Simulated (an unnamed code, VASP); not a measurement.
# Cross-check of BaTiO3 between VASP and the unnamed code

One calculation is typed for both programs; each brings its own data sets. How far apart do they land? The cell is taken from a series of runs on this material, whose earlier steps may have relaxed, scaled, displaced or heated it; both programs get it as it stands.

Method: plane waves, with VASP 6.6.1 beside it; PBE0, in the unnamed code.

**1. Starting point**

Symmetry: P4mm, No. 99, tetragonal system. The conventional cell has a = 4.000 Å, b = 4.000 Å, c = 4.018 Å, α = 90.00°, β = 90.00°, γ = 90.00°. Ba has 12 O at 2.79 to 2.88 Å nearest. Nearest to Ti lie 6 O at 1.84 to 2.18 Å. Nearest to O lie 2 Ti at 1.84 to 2.18 Å and 4 Ba at 2.83 Å. Nearest to O lie 2 Ti at 2.00 Å and 4 Ba at 2.79 to 2.88 Å. Farther neighbours and most contacts between anions are not listed.

**2. The unnamed code: single point, PBE0**

The unnamed code runs on its default PAW (the set named soft_2) files.

With cell and atoms fixed, the geometry can't cause a difference; cores, projectors, grids and the points listed under the comparison can.

input.yaml

```yaml
crystal:
  lattice:
    - [3.9998, 0.0, 0.0]
    - [0.0, 3.9998, 0.0]
    - [0.0, 0.0, 4.018]
  atoms:
    - { symbol: Ba, position: [0.0, 0.0, -0.0009572001] }
    - { symbol: Ti, position: [0.5, 0.5, 0.4847859294] }
    - { symbol: O, position: [0.5, 0.5, 0.026569259] }
    - { symbol: O, position: [0.5, 0.0, 0.5163010058] }
    - { symbol: O, position: [0.0, 0.5, 0.5163010058] }
kpoints:
  mp_grid: { grid: [4, 4, 4] }
  band_path:
    path:
      - [0.0, 0.0, 0.0]
      - [0.0, 0.5, 0.0]
      - [0.5, 0.5, 0.0]
      - [0.0, 0.0, 0.5]
      - [0.0, 0.5, 0.5]
      - [0.5, 0.5, 0.5]
    npoints: 1
hamiltonian:
  xc: pbe0
scf:
  occupations: { method: gaussian, width: 0.02 }
  n_extra_bands: 6
output:
  eigenvalues: true
  populations: true
```

Started as:

```bash
$ dft run input.yaml --threads 4 --pin off --max-ram 16384MiB --backend cpu --events-out ev --progress --plain --runs-dir out
```

Numbers of over 12 decimals in the logs are rounded to 6 here.

The log of the run:

```text
scf.n_extra_bands = 6 over 20 filled bands (N_el = 40.0): the run solves 26 bands
Engine: dft, aarch64-unknown-linux-gnu
Pseudopotentials: kind: paw
Pseudopotential: Ba, paw, valence charge 10, recommended cutoff 420 eV (normal), Ba.paw
Pseudopotential: Ti, paw, valence charge 12, recommended cutoff 420 eV (normal), Ti.paw
Pseudopotential: O, paw, valence charge 6, recommended cutoff 420 eV (normal), O.paw
Functional definition: PBE0
  parameter a = 0.25
  parameter kappa = 0.804
  parameter beta = 0.066725
  exchange = (1 - a)*pbe_x(kappa = kappa, mu = beta*pi^2/3) + a*exact_x
  correlation = pbe_c(beta = beta)
Crystal: 5 atoms, lattice volume = 64.282 Å³
Basis set: ecut = 420 eV, 1237 PW (Γ)
Bands: 26, of which v1, the nominal top of the filled ones, is band 20 counted from 1 (19 counted from 0)
Symmetry: 8 space group operations
Space group: P4mm (ITA 99), of the structure as read, at distance tolerance 4.0e-5 Å
k-points: 18 of 64 (time reversal used)
Non-local potential: Ba, projectors of the file, l = 0: 3, l = 1: 2, l = 2: 2, l = 3: 2
Non-local potential: Ti, projectors of the file, l = 0: 3, l = 1: 2, l = 2: 3, l = 3: 1
Non-local potential: O, projectors of the file, l = 0: 2, l = 1: 2, l = 2: 1
PAW form: soft (Blöchl's): semilocal exchange-correlation on the pseudo side does not see the compensation charge
PAW frozen core: Ba, regenerated for the run's functional, and the local potential with it (the file was generated under x = pbe(κ = 0.804, μ = 0.219515), c = pbe(β = 0.066725))
PAW frozen core: Ti, regenerated for the run's functional, and the local potential with it (the file was generated under x = pbe(κ = 0.804, μ = 0.219515), c = pbe(β = 0.066725))
PAW frozen core: O, regenerated for the run's functional, and the local potential with it (the file was generated under x = pbe(κ = 0.804, μ = 0.219515), c = pbe(β = 0.066725))
PAW one-centre angular grid: Ba, 194 points (default); XC on 64 Gauss nodes
PAW one-centre angular grid: Ti, 590 points (default); XC on 64 Gauss nodes
PAW one-centre angular grid: O, 110 points (default); XC on 64 Gauss nodes
Initial density: superposition of atomic densities (neutral atoms: chi_scale 0, normalization atom), corrected by the library's trained network
Initial wavefunctions: pseudopotential atomic-orbital guess
Functional: x = pbe(κ = 0.804, μ = 0.219515), c = pbe(β = 0.066725), warm-up for x = 0.75 pbe(κ = 0.804, μ = 0.219515) + 0.25 exact, c = pbe(β = 0.066725)
SCF iter   1: F=—  HF=-10159.579009 eV  |F-HF|=—  |Δ(HF+E_count)|=         —  Δρ=1.34e-3  dr2=5.75e-4  ethr=1.77e-3  ⟨swp⟩=10.9  Hψ=2246  notcnv=0
preconditioner: auto → none  [insulator: Δε(μ)=1.851 eV  Ē_g=12.481 eV  σ=0.020 eV  W_gap=1.00  n_scr=18 (ndim 8)  ℏωp=26.2 eV  f_vac=0.000  D(μ)=0.00/eV (n_scr^D=0)]
SCF iter   2: F=-10159.580232 eV  HF=-10159.580123 eV  |F-HF|=1.09e-4  |Δ(HF+E_count)|=   1.11e-3  Δρ=6.32e-4  dr2=1.07e-4  ethr=1.44e-6  ⟨swp⟩=6.4  Hψ=1856  notcnv=0  defer=21
SCF 1 stopped early in 2 iterations: F = -10159.580232 eV  dr2 = 1.07e-4
  greatest PAW one-centre occupation: 0.999 electrons in one spin orbital (limit 2), on the Ti atom at site 1 (counted from 0), in its partial waves of l = 0
Initial density: handed on by an earlier stage of this run
Initial wavefunctions: those handed on with the density
Functional: x = 0.75 pbe(κ = 0.804, μ = 0.219515) + 0.25 exact, c = pbe(β = 0.066725)
Frozen-core exchange: fock
SCF iter   1: F=—  HF=-10163.117725 eV  |F-HF|=—  |Δ(HF+E_count)|=         —  Δρ=2.76e-2  dr2=7.46e-1  ethr=2.67e-6  ⟨swp⟩=9.9  Hψ=2564  notcnv=0
preconditioner: auto → none  [insulator: Δε(μ)=4.893 eV  Ē_g=16.061 eV  σ=0.020 eV  W_gap=1.00  n_scr=18 (ndim 8)  ℏωp=26.2 eV  f_vac=0.000  D(μ)=0.00/eV (n_scr^D=0)]
SCF iter   2: F=—  HF=-10163.055399 eV  |F-HF|=—  |Δ(HF+E_count)|=   6.23e-2  Δρ=3.02e-2  dr2=6.46e-1  ethr=2.67e-6  ⟨swp⟩=8.4  Hψ=2447  notcnv=0
SCF iter   3: F=—  HF=-10162.925834 eV  |F-HF|=—  |Δ(HF+E_count)|=   1.30e-1  Δρ=3.93e-3  dr2=1.69e-2  ethr=2.67e-6  ⟨swp⟩=6.3  Hψ=2137  notcnv=0  defer=1
SCF iter   4: F=—  HF=-10162.959389 eV  |F-HF|=—  |Δ(HF+E_count)|=   3.36e-2  Δρ=3.16e-3  dr2=9.83e-3  ethr=2.67e-6  ⟨swp⟩=4.8  Hψ=1656  notcnv=0
SCF iter   5: F=—  HF=-10162.957157 eV  |F-HF|=—  |Δ(HF+E_count)|=   2.23e-3  Δρ=8.18e-4  dr2=2.32e-4  ethr=2.67e-6  ⟨swp⟩=4.2  Hψ=1373  notcnv=0
SCF iter   6: F=—  HF=-10162.957787 eV  |F-HF|=—  |Δ(HF+E_count)|=   6.31e-4  Δρ=6.44e-4  dr2=1.86e-4  ethr=4.12e-7  ⟨swp⟩=4.3  Hψ=1284  notcnv=0
iter 7 solved again at ethr=2.69e-8 eV; its pass at ethr=4.12e-7 eV (dr2=1.07e-5 eV) is discarded
SCF iter   7: F=-10162.957730 eV  HF=-10162.957741 eV  |F-HF|=1.11e-5  |Δ(HF+E_count)|=   4.66e-5  Δρ=1.49e-4  dr2=1.56e-5  ethr=2.69e-8  ⟨swp⟩=3.8  Hψ=1967  notcnv=0
SCF 2 stopped early in 7 iterations: F = -10162.957730 eV  dr2 = 1.56e-5
hybrid outer 1: dexx = +3.985e-2 eV, tail = 1.36e-4 eV
Frozen-core exchange: fock
SCF iter   1: F=—  HF=-10162.957035 eV  |F-HF|=—  |Δ(HF+E_count)|=         —  Δρ=1.65e-4  dr2=8.93e-6  ethr=1.70e-6  ⟨swp⟩=4.7  Hψ=1071  notcnv=0
preconditioner: auto → none  [insulator: Δε(μ)=4.031 eV  Ē_g=15.404 eV  σ=0.020 eV  W_gap=1.00  n_scr=18 (ndim 8)  ℏωp=26.2 eV  f_vac=0.000  D(μ)=0.00/eV (n_scr^D=0)]
SCF iter   2: F=—  HF=-10162.957034 eV  |F-HF|=—  |Δ(HF+E_count)|=   3.80e-7  Δρ=7.33e-5  dr2=2.46e-6  ethr=1.99e-8  ⟨swp⟩=4.0  Hψ=1198  notcnv=0
SCF iter   3: F=—  HF=-10162.957039 eV  |F-HF|=—  |Δ(HF+E_count)|=   4.64e-6  Δρ=4.21e-5  dr2=7.64e-7  ethr=3.42e-9  ⟨swp⟩=4.1  Hψ=1117  notcnv=0  defer=5
iter 4 solved again at ethr=4.33e-11 eV; its pass at ethr=1.55e-9 eV (dr2=1.73e-8 eV) is discarded
SCF iter   4: F=-10162.957039 eV  HF=-10162.957039 eV  |F-HF|=1.83e-8  |Δ(HF+E_count)|=   1.96e-7  Δρ=6.79e-6  dr2=4.81e-8  ethr=4.33e-11  ⟨swp⟩=4.4  Hψ=2431  notcnv=0  defer=1
SCF 3 converged in 4 iterations: F = -10162.957039 eV  dr2 = 4.81e-8
hybrid outer 2: dexx = +5.324e-6 eV, tail = 1.73e-7 eV, Δε = 5.78e-3 eV (about 2.36e-4 eV left of the loop's levels)
NSCF: frozen V_eff on 6 k-points
hybrid SCF converged: 2 outer / 11 inner (+2 warm-up), last move |dexx| = 5.32e-6 eV, tail = 1.73e-7 eV
Stability not checked: this state was not tested for a lower state beside it, because the functional holds exact exchange (a hybrid, or Hartree-Fock), whose exchange loop this test does not read (fock_operator; see scf.lower_state_search)
Free energy (F): -10162.957039 eV
Frozen-core exchange: fock
Harris-Foulkes:  -10162.957039 eV  (|F-HF|=1.83e-8)
Internal energy: -10162.957039 eV  (E = F + TS)
E sigma→0 (E₀):  -10162.957039 eV
Fermi energy:    10.941816 eV
--- Per-component energies (eV) ---
  E_band       = -240.723472
  E_kinetic    = 972.580866
  E_local      = -2097.048200  (includes V_loc(G=0)·N_el)
  E_nonlocal   = 196.758121
  E_hartree    = 817.131345
  E_xc         = -380.218255
  E_vxc        = -422.870246  (∫ρ·V_xc dr)
  E_exx        = -133.661092  (= α·E_x^exact, valence–valence)
  E_paw        = -6725.056926  (= ΣΔE_a)
  E_vpaw       = -257.095502  (= ΣTr[D̂ρ^β])
  E_aug_tail   = 0.007391  (compensation charges beyond the density's cutoff)
  E_ewald      = -2813.054207
  E_core_change = -0.396082  (= ΣΔE_core)
  E_smearing   = -0.000000  (= −TS)
  E_closure    = -0.000000  (closes the sum)
  Σ components = -10162.957039   (vs F -10162.957039, Δ=1.82e-12)
--- Band table (eV; the first three rows and the last of 18) ---
  k-point 0: bands = [... 16 lower, 7.6724, 8.5275, 8.6299, 8.6299, 12.9565, 13.2916, 13.2916, 15.1491, ... 2 higher]
  k-point 1: bands = [... 16 lower, 7.2578, 7.5500, 8.4134, 8.4134, 13.0312, 14.1661, 14.1661, 15.1489, ... 2 higher]
  k-point 2: bands = [... 16 lower, 6.8458, 6.8972, 8.2177, 8.2177, 13.1093, 14.9790, 14.9790, 15.1511, ... 2 higher]
  k-point 17: bands = [... 16 lower, 6.4342, 8.7668, 8.7668, 8.9274, 15.6621, 15.6621, 15.6649, 17.8009, ... 2 higher]
--- Löwdin populations: 5 sites ---
  site symbol       q [e]
     0     Ba      8.2230
     1     Ti     10.5968
     2      O      6.9093
     3      O      6.9613
     4      O      6.9613
  spilling = 0.008706 (of n_electrons = 40.000000)
```

The job ended after 32 s (4 threads of Arm Neoverse V1, shared host; peak memory 1.5 GiB).

**3. VASP: single point, PBE0**

The same cell, functional, mesh and smearing now go to VASP, with its own data sets.

Lines of VASP's logs that name or quote its potential files are left out.

The run reads the wave functions of an earlier VASP run, which isn't shown here.

INCAR

```
SYSTEM = BaTiO3
PREC = Accurate
ENCUT = 520
EDIFF = 1E-06
NELM = 100
ISMEAR = 0
SIGMA = 0.02
LREAL = .FALSE.
ALGO = Normal
LHFCALC = .TRUE.
AEXX = 0.25
GGA = PE
LASPH = .TRUE.
NBANDS = 26
PRECFOCK = Fast
LORBIT = 11
LWAVE = .FALSE.
LCHARG = .FALSE.
KPAR = 8
ISIF = 2
```

POSCAR

```
BaTiO3
1.0
    3.9998000000      0.0000000000      0.0000000000
    0.0000000000      3.9998000000      0.0000000000
    0.0000000000      0.0000000000      4.0180000000
Ba Ti O
1 1 3
Direct
    0.0000000000      0.0000000000      0.9990427999
    0.5000000000      0.5000000000      0.4847859294
    0.5000000000      0.5000000000      0.0265692590
    0.5000000000      0.0000000000      0.5163010058
    0.0000000000      0.5000000000      0.5163010058
```

KPOINTS

```
Automatic mesh
0
Gamma
4 4 4
0 0 0
```

Potentials, in the order of the species: Ba_sv, Ti_sv and O (PBE family, release 64).

Started as:

```bash
$ mpirun -np 8 vasp_std
```

The log of the run:

```text
[banner, memory and clock lines left out]
running    8 mpi-ranks, on    1 nodes
 distrk:  each k-point on    1 cores,    8 groups
 distr:  one band on    1 cores,    1 groups

 POSCAR found type information on POSCAR BaTiO
 POSCAR found :  3 types and       5 ions
|                                                                             |
|           W    W    AA    RRRRR   N    N  II  N    N   GGGG   !!!           |
|           W    W   A  A   R    R  NN   N  II  NN   N  G    G  !!!           |
|           W    W  A    A  R    R  N N  N  II  N N  N  G       !!!           |
|           W WW W  AAAAAA  RRRRR   N  N N  II  N  N N  G  GGG   !            |
|           WW  WW  A    A  R   R   N   NN  II  N   NN  G    G                |
|           W    W  A    A  R    R  N    N  II  N    N   GGGG   !!!           |
|                                                                             |
|     For optimal performance we recommend to set                             |
|       NCORE = 2 up to number-of-cores-per-socket                            |
|     NCORE specifies how many cores store one orbital (NPAR=cpu/NCORE).      |
|     This setting can greatly improve the performance of VASP for DFT.       |
|     The default, NCORE=1 might be grossly inefficient on modern             |
|     multi-core architectures or massively parallel machines. Do your        |
|     Unfortunately you need to use the default for GW and RPA                |
|     calculations (for HF NCORE is supported but not extensively tested      |
|     yet).                                                                   |
|                                                                             |

 LDA part: xc-table for (Slater+PW92), standard interpolation
 found WAVECAR, reading the header
 POSCAR, INCAR and KPOINTS ok, starting setup
 FFT: planning ... GRIDC
 FFT: planning ... GRID_SOFT
 FFT: planning ... GRID
 reading WAVECAR
 the WAVECAR file was read successfully
 initial charge from wavefunction
 entering main loop
       N       E                     dE             d eps       ncg     rms          rms(c)
DAV:   1    -0.513450788189E+02   -0.51345E+02   -0.18571E+00  1052   0.126E+01    0.330E+00
DAV:   2    -0.511728529096E+02    0.17223E+00   -0.44502E-01  1096   0.902E+00    0.880E-01
DAV:   3    -0.511968272084E+02   -0.23974E-01   -0.93173E-02  1376   0.254E+00    0.830E-01
DAV:   4    -0.511904704658E+02    0.63567E-02   -0.24656E-02  1242   0.171E+00    0.345E-01
DAV:   5    -0.511918045886E+02   -0.13341E-02   -0.53983E-03  1232   0.517E-01    0.221E-01
DAV:   6    -0.511914051951E+02    0.39939E-03   -0.82652E-04  1262   0.337E-01    0.100E-01
DAV:   7    -0.511914667174E+02   -0.61522E-04   -0.34640E-04  1110   0.115E-01    0.725E-02
DAV:   8    -0.511914545188E+02    0.12199E-04   -0.69860E-05  1152   0.107E-01    0.434E-02
DAV:   9    -0.511914608139E+02   -0.62951E-05   -0.15658E-05  1152   0.347E-02    0.265E-02
DAV:  10    -0.511914617857E+02   -0.97173E-06   -0.35535E-06  1100   0.212E-02
   1 F= -.51191462E+02 E0= -.51191462E+02  d E =-.215771E-75
```

Parts of OUTCAR (step 3):

```text
ion  position               nearest neighbor table
   1  0.000  0.000  0.999-   4 2.79   5 2.79   5 2.79   4 2.79   3 2.83   3 2.83   3 2.83   3 2.83
                             4 2.88   5 2.88   5 2.88   4 2.88   2 3.44   2 3.44   2 3.44   2 3.44
   2  0.500  0.500  0.485-   3 1.84   4 2.00   5 2.00   4 2.00   5 2.00   3 2.18   1 3.44   1 3.44
                             1 3.44   1 3.44   1 3.50   1 3.50   1 3.50   1 3.50
   3  0.500  0.500  0.027-   2 1.84   2 2.18   1 2.83   1 2.83   1 2.83   1 2.83
   4  0.500  0.000  0.516-   2 2.00   2 2.00   1 2.79   1 2.79   1 2.88   1 2.88
   5  0.000  0.500  0.516-   2 2.00   2 2.00   1 2.79   1 2.79   1 2.88   1 2.88

  LATTYP: Found a simple tetragonal cell.
 ALAT       =     3.9998000000
 C/A-ratio  =     1.0045502275

 Subroutine GETGRP returns: Found  8 space group operations
 (whereof  8 operations were pure point group operations)

The static configuration has the point symmetry C_4v.

 Found     18 irreducible k-points:

   k-points           NKPTS =     18   k-points in BZ     NKDIM =     64   number of bands    NBANDS=     26

   dimension x,y,z NGX =    30 NGY =   30 NGZ =   30
   dimension x,y,z NGXF=    60 NGYF=   60 NGZF=   60

   ENCUT  =  520.0 eV  38.22 Ry    6.18 a.u.   7.44  7.44  7.47*2*pi/ulx,y,z

   NELECT =      40.0000    total number of electrons

 k-points in reciprocal lattice and weights: Automatic mesh
   0.00000000  0.00000000  0.00000000       0.016
   0.25000000  0.00000000  0.00000000       0.062
   0.50000000  0.00000000  0.00000000       0.031
   0.25000000  0.25000000  0.00000000       0.062
   0.50000000  0.25000000  0.00000000       0.062
   0.50000000  0.50000000  0.00000000       0.016
   0.00000000  0.00000000  0.25000000       0.031
   0.25000000  0.00000000  0.25000000       0.125
   0.50000000  0.00000000  0.25000000       0.062
[...]
0.50000000  0.25000000  0.50000000       0.062
   0.50000000  0.50000000  0.50000000       0.016

  exchange ACFDT corr.  =         0.00000000  see jH, gK, PRB 81, 115126

 average (electrostatic) potential at core
       1 -28.9398       2 -71.7903       3 -63.1651       4 -62.8858       5 -62.8858

 E-fermi :   2.7091

 k-point     1 :       0.0000    0.0000    0.0000
  band No.  band energies     occupation
    ...
     16       0.9815      2.00000
     17       1.2109      2.00000
     18       2.0157      2.00000
     19       2.1211      2.00000
     20       2.1211      2.00000
     21       6.4344      0.00000
     22       6.7760      0.00000
     23       6.7760      0.00000
     24       8.6242      0.00000
     25       8.8381      0.00000
    ...

 k-point     2 :       0.2500    0.0000    0.0000
  band No.  band energies     occupation
    ...
     16       0.6464      2.00000
     17       0.8405      2.00000
     18       1.1266      2.00000
     19       1.6634      2.00000
     20       1.7638      2.00000
     21       6.8343      0.00000
     22       7.4647      0.00000
     23       7.4793      0.00000
     24       8.7807      0.00000
     25       9.9486      0.00000
    ...

 k-point     3 :       0.5000    0.0000    0.0000
  band No.  band energies     occupation
    ...
     16       0.3818      2.00000
     17       0.5195      2.00000
     18       0.6831      2.00000
     19       1.3022      2.00000
     20       1.4157      2.00000
     21       6.9185      0.00000
     22       8.3417      0.00000
     23       8.3868      0.00000
     24       8.7557      0.00000
     25      10.6530      0.00000
    ...

  Total       -0.5737737     -0.5737737      0.4982943      0.0000000      0.0000000      0.0000000
  in kB      -14.3009455    -14.3009455     12.4196686      0.0000000      0.0000000      0.0000000
  external PRESSURE =      -5.3940741 kB  Pullay stress =       0.0000000 kB

  energy-cutoff  :      520.00
  volume of cell :       64.28
      direct lattice vectors                 reciprocal lattice vectors
     3.999800000  0.000000000  0.000000000     0.250012501  0.000000000  0.000000000
     0.000000000  3.999800000  0.000000000     0.000000000  0.250012501  0.000000000
     0.000000000  0.000000000  4.018000000     0.000000000  0.000000000  0.248880040

 POSITION                                       TOTAL-FORCE (eV/Angst)
 -----------------------------------------------------------------------------------
      0.00000      0.00000      4.01415        -0.000000      0.000000      0.043156
      1.99990      1.99990      1.94787         0.000000      0.000000     -0.195022
      1.99990      1.99990      0.10676        -0.000000      0.000000      0.232915
      1.99990      0.00000      2.07450        -0.000000      0.000000     -0.040525
      0.00000      1.99990      2.07450         0.000000      0.000000     -0.040525
 -----------------------------------------------------------------------------------
    total drift:                               -0.000000     -0.000003     -0.008747

  FREE ENERGIE OF THE ION-ELECTRON SYSTEM (eV)
  ---------------------------------------------------
  free  energy   TOTEN  =       -51.1914617857 eV

  energy  without entropy=      -51.1914617857  energy(sigma->0) =      -51.19146179

 total charge
# of ion       s       p       d       tot
------------------------------------------
    1        2.004   5.657   0.293   7.955
    2        2.220   6.290   1.598  10.108
    3        1.571   3.511   0.000   5.082
    4        1.565   3.508   0.000   5.073
    5        1.565   3.508   0.000   5.073
--------------------------------------------------
tot          8.925  22.474   1.891  33.290

[... 3 further parts left out ...]
```

The run ends at a pressure of -0.54 GPa, with forces up to 0.23 eV/Å.

**4. Comparison**

Known differences besides the potentials themselves: exact exchange at q = 0 is treated differently, which shows on coarse meshes; VASP keeps PBE cores, the unnamed code makes them for the functional; the cutoff is 420 eV in the unnamed code and 520 eV in VASP; VASP takes a coarser grid for exact exchange (PRECFOCK = Fast). Total energies have different zeros and are not compared.

Compared:

```csv
quantity,unnamed code,VASP,difference
gap on the k mesh (eV),4.029,3.983,+0.046
```

A gap on the mesh is an upper bound, since the band edges may lie between its points.

**5. What came out**

- difference in gap on the k mesh (single point, PBE0): 0.046 eV

The difference in gap on the k mesh is 0.046 eV (single point, PBE0), within the 0.08 eV picked in this series as the mark of a large difference. How closely two codes agree says nothing of how well the functional describes the real material.

[Lines on the potential files, build, host, timing and source positions are cut from VASP's logs without a mark.]

[Logs are printed without paths, hosts, clocks, repeated set-up lines and the standing remarks that a program may print on its own settings, such as how far it seeks lower states.]

[Hosts, paths, dates, database ids (printed as entryN), source tags and the programs' standing remarks are cut or masked in the printed files.]

[VASP runs that did not converge can be left out without a line of their own.]
